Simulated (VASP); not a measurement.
# Li2HfN2 (P-3m1) in VASP: further runs

Li2HfN2 is run at these levels: r2SCAN; tasks: single point.

All numbers are computed with VASP 6.6.1; they aren't measurements. Logs are shortened: lines on timing, memory, paths and dates and some standing lists are left out, and cuts for length are marked.

### 1 The cell of the first run

The structure is trigonal, space group P-3m1 (No. 164). The conventional cell has a = 3.237 Å, b = 3.237 Å, c = 5.424 Å, α = 90.00°, β = 90.00°, γ = 120.00°. Within 2.8 Å of Li (site symmetry 3m) lie 4 N at 2.07 to 2.15 Å and 3 Li at 2.26 Å and 3 Hf at 2.79 Å. Hf (site symmetry -3m) has 6 N at 2.22 Å and 6 Li at 2.79 Å within 2.9 Å. Within 2.7 Å of N (site symmetry 3m) lie 4 Li at 2.07 to 2.15 Å and 3 Hf at 2.22 Å.

### 2 Single point, r2SCAN

Contents of POSCAR:

```
Li2HfN2
1.0
    3.2371209500      0.0000000000      0.0000000000
   -1.6185604800      2.8034289800      0.0000000000
    0.0000000000      0.0000000000      5.4235951800
Li Hf N
2 1 2
Direct
    0.6666666667      0.3333333333      0.3827885700
    0.3333333333      0.6666666667      0.6172114300
    0.0000000000      0.0000000000      0.0000000000
    0.6666666667      0.3333333333      0.7793848600
    0.3333333333      0.6666666667      0.2206151400
```

Contents of INCAR.step1:

```
PREC = Accurate ; ENCUT = 520
ISMEAR = 0 ; SIGMA = 0.01
LREAL = F ; LASPH = T
NELM = 60 ; NBANDS = 21
GGA = PE ; ALGO = Normal
EDIFF = 1E-4 ; LWAVE = T
LCHARG = F
```

Contents of INCAR.step2:

```
PREC = Accurate ; ENCUT = 520
EDIFF = 1E-7 ; ISMEAR = 0
SIGMA = 0.01 ; LREAL = F
LASPH = T ; NELM = 60
ALGO = Normal ; ISIF = 2
LWAVE = F ; LCHARG = T
METAGGA = R2SCAN ; LMIXTAU = T
LELF = T ; LVHAR = T
NBANDS = 21 ; ISTART = 1
```

Contents of KPOINTS:

```
regular mesh
0
Gamma
  6 6 3
```

Potentials or basis: VASP PAW PBE potentials, release 64 (Li_sv, Hf_pv, N).

The run is started by

```
cat potpaw_PBE.64/Li_sv/POTCAR potpaw_PBE.64/Hf_pv/POTCAR potpaw_PBE.64/N/POTCAR > POTCAR
cp INCAR.step1 INCAR
mpirun -np 1 vasp_std > vasp.out
cp INCAR.step2 INCAR
mpirun -np 1 vasp_std > vasp.out
```

OUTCAR:

```text
PREC = Accurate
   ENCUT = 520
   EDIFF = 1E-7
   ISMEAR = 0
   LREAL = F
   LASPH = T
   NELM = 60
   ISIF = 2
   METAGGA = R2SCAN
   ISTART = 1

 ion  position               nearest neighbor table
   1  0.667  0.333  0.383-   5 2.07   5 2.07   5 2.07   4 2.15   2 2.26   2 2.26   2 2.26   3 2.79
                             3 2.79   3 2.79
   2  0.333  0.667  0.617-   4 2.07   4 2.07   4 2.07   5 2.15   1 2.26   1 2.26   1 2.26   3 2.79
                             3 2.79   3 2.79
   3  0.000  0.000  0.000-   4 2.22   5 2.22   4 2.22   5 2.22   4 2.22   5 2.22   2 2.79   1 2.79
                             1 2.79   2 2.79   1 2.79   2 2.79
   4  0.667  0.333  0.779-   2 2.07   2 2.07   2 2.07   1 2.15   3 2.22   3 2.22   3 2.22
   5  0.333  0.667  0.221-   1 2.07   1 2.07   1 2.07   2 2.15   3 2.22   3 2.22   3 2.22

  LATTYP: Found a hexagonal cell.
 ALAT       =     3.2371209500
 C/A-ratio  =     1.6754379165

  Lattice vectors:

 A1 = (   3.2371209500,   0.0000000000,   0.0000000000)
 A2 = (  -1.6185604800,   2.8034289800,   0.0000000000)
 A3 = (   0.0000000000,   0.0000000000,   5.4235951800)

Analysis of symmetry for initial positions (statically):
=====================================================================
 Subroutine PRICEL returns:
 Original cell was already a primitive cell.

 Routine SETGRP: Setting up the symmetry group for a
 hexagonal supercell.

 Subroutine GETGRP returns: Found 12 space group operations
 (whereof 12 operations were pure point group operations)
 out of a pool of 24 trial point group operations.

The static configuration has the point symmetry D_3d.

Analysis of symmetry for dynamics (positions and initial velocities):
=====================================================================
 Subroutine PRICEL returns:
 Original cell was already a primitive cell.

 Routine SETGRP: Setting up the symmetry group for a
 hexagonal supercell.

 Subroutine GETGRP returns: Found 12 space group operations
 (whereof 12 operations were pure point group operations)
 out of a pool of 24 trial point group operations.

The dynamic configuration has the point symmetry D_3d.

 Subroutine INISYM returns: Found 12 space group operations
 (whereof 12 operations are pure point group operations),
 and found     1 'primitive' translations

----------------------------------------------------------------------------------------

                                     Primitive cell

  volume of cell :      49.2193

  direct lattice vectors                    reciprocal lattice vectors
     3.237120950  0.000000000  0.000000000     0.308916477  0.178353012  0.000000000
    -1.618560480  2.803428980  0.000000000     0.000000000  0.356706022  0.000000000
     0.000000000  0.000000000  5.423595180     0.000000000  0.000000000  0.184379543

  length of vectors
     3.237120950  3.237120954  5.423595180     0.356706023  0.356706022  0.184379543

  position of ions in fractional coordinates (direct lattice)
     0.666666667  0.333333333  0.382788570
     0.333333333  0.666666667  0.617211430
     0.000000000  0.000000000  0.000000000
     0.666666667  0.333333333  0.779384860
     0.333333333  0.666666667  0.220615140

  ion indices of the primitive-cell ions
   primitive index   ion index
                 1           1
                 2           2
                 3           3
                 4           4
                 5           5

----------------------------------------------------------------------------------------

 KPOINTS: regular mesh

Automatic generation of k-mesh.
 Grid dimensions read from file:
 generate k-points for:    6    6    3

 Generating k-lattice:

  Cartesian coordinates                     Fractional coordinates (reciprocal lattice)
     0.051486080  0.029725502  0.000000000     0.166666667  0.000000000  0.000000000
     0.000000000  0.059451004  0.000000000     0.000000000  0.166666667  0.000000000
     0.000000000  0.000000000  0.061459848     0.000000000  0.000000000  0.333333333

  Length of vectors
     0.059451004  0.059451004  0.061459848

  Shift w.r.t. Gamma in fractional coordinates (k-lattice)
     0.000000000  0.000000000  0.000000000

 Subroutine IBZKPT returns following result:
 ===========================================

 Found     17 irreducible k-points:

 Following reciprocal coordinates:
            Coordinates               Weight
  0.000000  0.000000  0.000000      1.000000
  0.166667  0.000000  0.000000      6.000000
  0.333333  0.000000  0.000000      6.000000
  0.500000  0.000000  0.000000      3.000000
  0.166667  0.166667  0.000000      6.000000
  0.333333  0.166667  0.000000     12.000000
[... 9 lines left out ...]
 -0.166667  0.500000  0.333333     12.000000
  0.333333  0.333333  0.333333      4.000000
   k-points           NKPTS =     17   k-points in BZ     NKDIM =     17   number of bands    NBANDS=     21
   number of dos      NEDOS =    301   number of ions     NIONS =      5
[... 29 lines left out ...]
   EMIN   =  10.00;   EMAX   =-10.00  energy-range for DOS
   EFERMI =   0.00;   METHOD = LEGACY
   ISMEAR =     0;   SIGMA  =   0.01  broadening in eV -4-tet -1-fermi 0-gaus
   EFERMI_NEDOS =   21; number of points for ismear=-14 and -15
   IALGO  =     38    algorithm
   IMIX   =      4    mixing-type and parameters
     AMIX     =   0.40;   BMIX     =  1.00
     AMIX_MAG =   1.60;   BMIX_MAG =  1.00
  volume/ion in A,a.u.               =       9.84        66.43
  Fermi-wavevector in a.u.,A,eV,Ry     =   1.323389  2.500842 23.828661  1.751357
  Thomas-Fermi vector in A             =   2.453000
   LORBIT       =      0    0 simple, 1 ext, 2 COOP (PROOUT), +10 PAW based schemes
   METAGGA = R2SCAN    functional components
   LHFCALC =     F    Hartree Fock is set to
   AEXX    =    0.0000 exact exchange contribution
   IVDW    =     0    specifies the selected vdW correction
   LEPSILON=     F    determine dielectric tensor
   LRPA    =     F    only Hartree local field effects (RPA)
 non-spin polarized calculation
 Gauss-broadening in eV      SIGMA  =   0.01
  energy-cutoff  :      520.00
  volume of cell :       49.22
 maximum number of plane-waves:      1350
   NGX = 13   NGY = 13   NGZ = 21

 number of electron      26.0000013 magnetization

 Free energy of the ion-electron system (eV)
  ---------------------------------------------------
  ext. energy  EPLUGINS =         0.00000000
  ---------------------------------------------------
  free energy    TOTEN  =       -75.33111194 eV

  energy without entropy =      -75.33111194  energy(sigma->0) =      -75.33111194

 E-fermi :   4.2759     XC(G=0): -11.7547

 val. band max:        4.1315030806   @ k =   0.0000   0.0000   0.0000
 cond. band min:       6.5015432454   @ k =   0.5000   0.0000   0.3333
 fundamental gap:      2.3700401649
 Fermi energy:         4.2759157086

 k-point     1 :       0.0000    0.0000    0.0000
  band No.  band energies     occupation
      1     -41.8395      2.00000
      2     -41.6550      2.00000
      3     -26.7199      2.00000
      4     -26.2976      2.00000
      5     -26.2976      2.00000
      6     -10.7037      2.00000
[... 13 lines left out ...]
     20      12.7370      0.00000
     21      14.1408      0.00000

 k-point     2 :       0.1667    0.0000    0.0000
  band No.  band energies     occupation
      1     -41.8264      2.00000
      2     -41.6637      2.00000
      3     -26.6848      2.00000
      4     -26.4665      2.00000
      5     -26.3326      2.00000
      6     -10.3080      2.00000
[... 13 lines left out ...]
     20      13.8317      0.00000
     21      14.7118      0.00000

 k-point     3 :       0.3333    0.0000    0.0000
  band No.  band energies     occupation
      1     -41.7937      2.00000
      2     -41.6872      2.00000
      3     -26.7903      2.00000
      4     -26.6107      2.00000
      5     -26.4016      2.00000
      6      -9.7074      2.00000
[... 13 lines left out ...]
     20      13.9401      0.00000
     21      16.1718      0.00000
[... 289 lines left out ...]
 k-point    16 :      -0.1667    0.5000    0.3333
  band No.  band energies     occupation
      1     -41.7688      2.00000
      2     -41.7075      2.00000
      3     -26.8604      2.00000
      4     -26.5777      2.00000
      5     -26.5236      2.00000
      6      -9.5312      2.00000
[... 13 lines left out ...]
     20      14.6711      0.00000
     21      15.7121      0.00000

 k-point    17 :       0.3333    0.3333    0.3333
  band No.  band energies     occupation
      1     -41.7370      2.00000
      2     -41.7370      2.00000
      3     -26.7426      2.00000
      4     -26.7426      2.00000
      5     -26.5590      2.00000
      6      -9.1814      2.00000
[... 13 lines left out ...]
     20      15.4344      0.00000
     21      15.4344      0.00000

------------------------ aborting loop because EDIFF is reached ----------------------------------------

  FORCE on cell =-STRESS in cart. coord.  units (eV):
  Direction    XX          YY          ZZ          XY          YZ          ZX
  --------------------------------------------------------------------------------------
  -------------------------------------------------------------------------------------
  Total       -0.0372532     -0.0372532     -0.0763488      0.0000000      0.0000000      0.0000000
  in kB       -1.2126574     -1.2126574     -2.4852900      0.0000000      0.0000000      0.0000000
  external PRESSURE =      -1.6368683 kB  Pullay stress =       0.0000000 kB

 VOLUME and BASIS-vectors are now :
 -----------------------------------------------------------------------------
  energy-cutoff  :      520.00
  volume of cell :       49.22
      direct lattice vectors                 reciprocal lattice vectors
     3.237120950  0.000000000  0.000000000     0.308916477  0.178353012  0.000000000
    -1.618560480  2.803428980  0.000000000     0.000000000  0.356706022  0.000000000
     0.000000000  0.000000000  5.423595180     0.000000000  0.000000000  0.184379543

 POSITION                                       TOTAL-FORCE (eV/Angst)
 -----------------------------------------------------------------------------------
      1.61856      0.93448      2.07609        -0.000000      0.000000     -0.014781
     -0.00000      1.86895      3.34750         0.000000     -0.000000      0.014781
      0.00000      0.00000      0.00000         0.000000      0.000000      0.000000
      1.61856      0.93448      4.22707        -0.000000      0.000000     -0.008341
     -0.00000      1.86895      1.19653         0.000000     -0.000000      0.008341
 -----------------------------------------------------------------------------------
    total drift:                                0.000000      0.000000      0.000000

  FREE ENERGIE OF THE ION-ELECTRON SYSTEM (eV)
  ---------------------------------------------------
  free  energy   TOTEN  =       -75.3311119423 eV

  energy  without entropy=      -75.3311119423  energy(sigma->0) =      -75.33111194
```

Wall time 46 s (1 thread of Intel Xeon Platinum 8488C (Sapphire Rapids), shared host); peak memory 0.17 GiB.

What came out:

| Quantity | Value |
| --- | --- |
| Free energy | -75.3311 eV |
| Largest force | 0.015 eV/Å |
| Band gap on the k mesh | 2.37 eV (least direct gap 3.30 eV) |

Forces on the atoms (eV/Å):
```
Li   0.000  0.000 -0.015
Li   0.000  0.000  0.015
Hf   0.000  0.000  0.000
N    0.000  0.000 -0.008
N    0.000  0.000  0.008
```

Levels at points of the mesh, in eV from the valence-band top:
| k point | band 9 | band 10 | band 11 | band 12 | band 13 | band 14 | band 15 | band 16 | band 17 | band 18 |
| --- | --- | --- | --- | --- | --- | --- | --- | --- | --- | --- |
| (0.00, 0.00, 0.00) | -2.90 | -2.90 | -0.41 | 0.00 | 0.00 | 3.96 | 3.96 | 4.47 | 5.43 | 8.03 |
| (0.50, 0.00, 0.00) | -3.04 | -2.70 | -2.59 | -1.41 | -1.24 | 2.48 | 6.31 | 6.70 | 7.53 | 9.22 |

Caveat: the cutoff is under 1.25 times the usual one of these potentials, so pressure, stress and relaxed cells hold a basis-set (Pulay) error; the PAW data sets were made with another functional, which shifts forces and pressure a little; spin-orbit coupling is left out, which moves the levels of the heavy elements. A k mesh can miss the band edges.

(Part 1 of 2 ends here.)
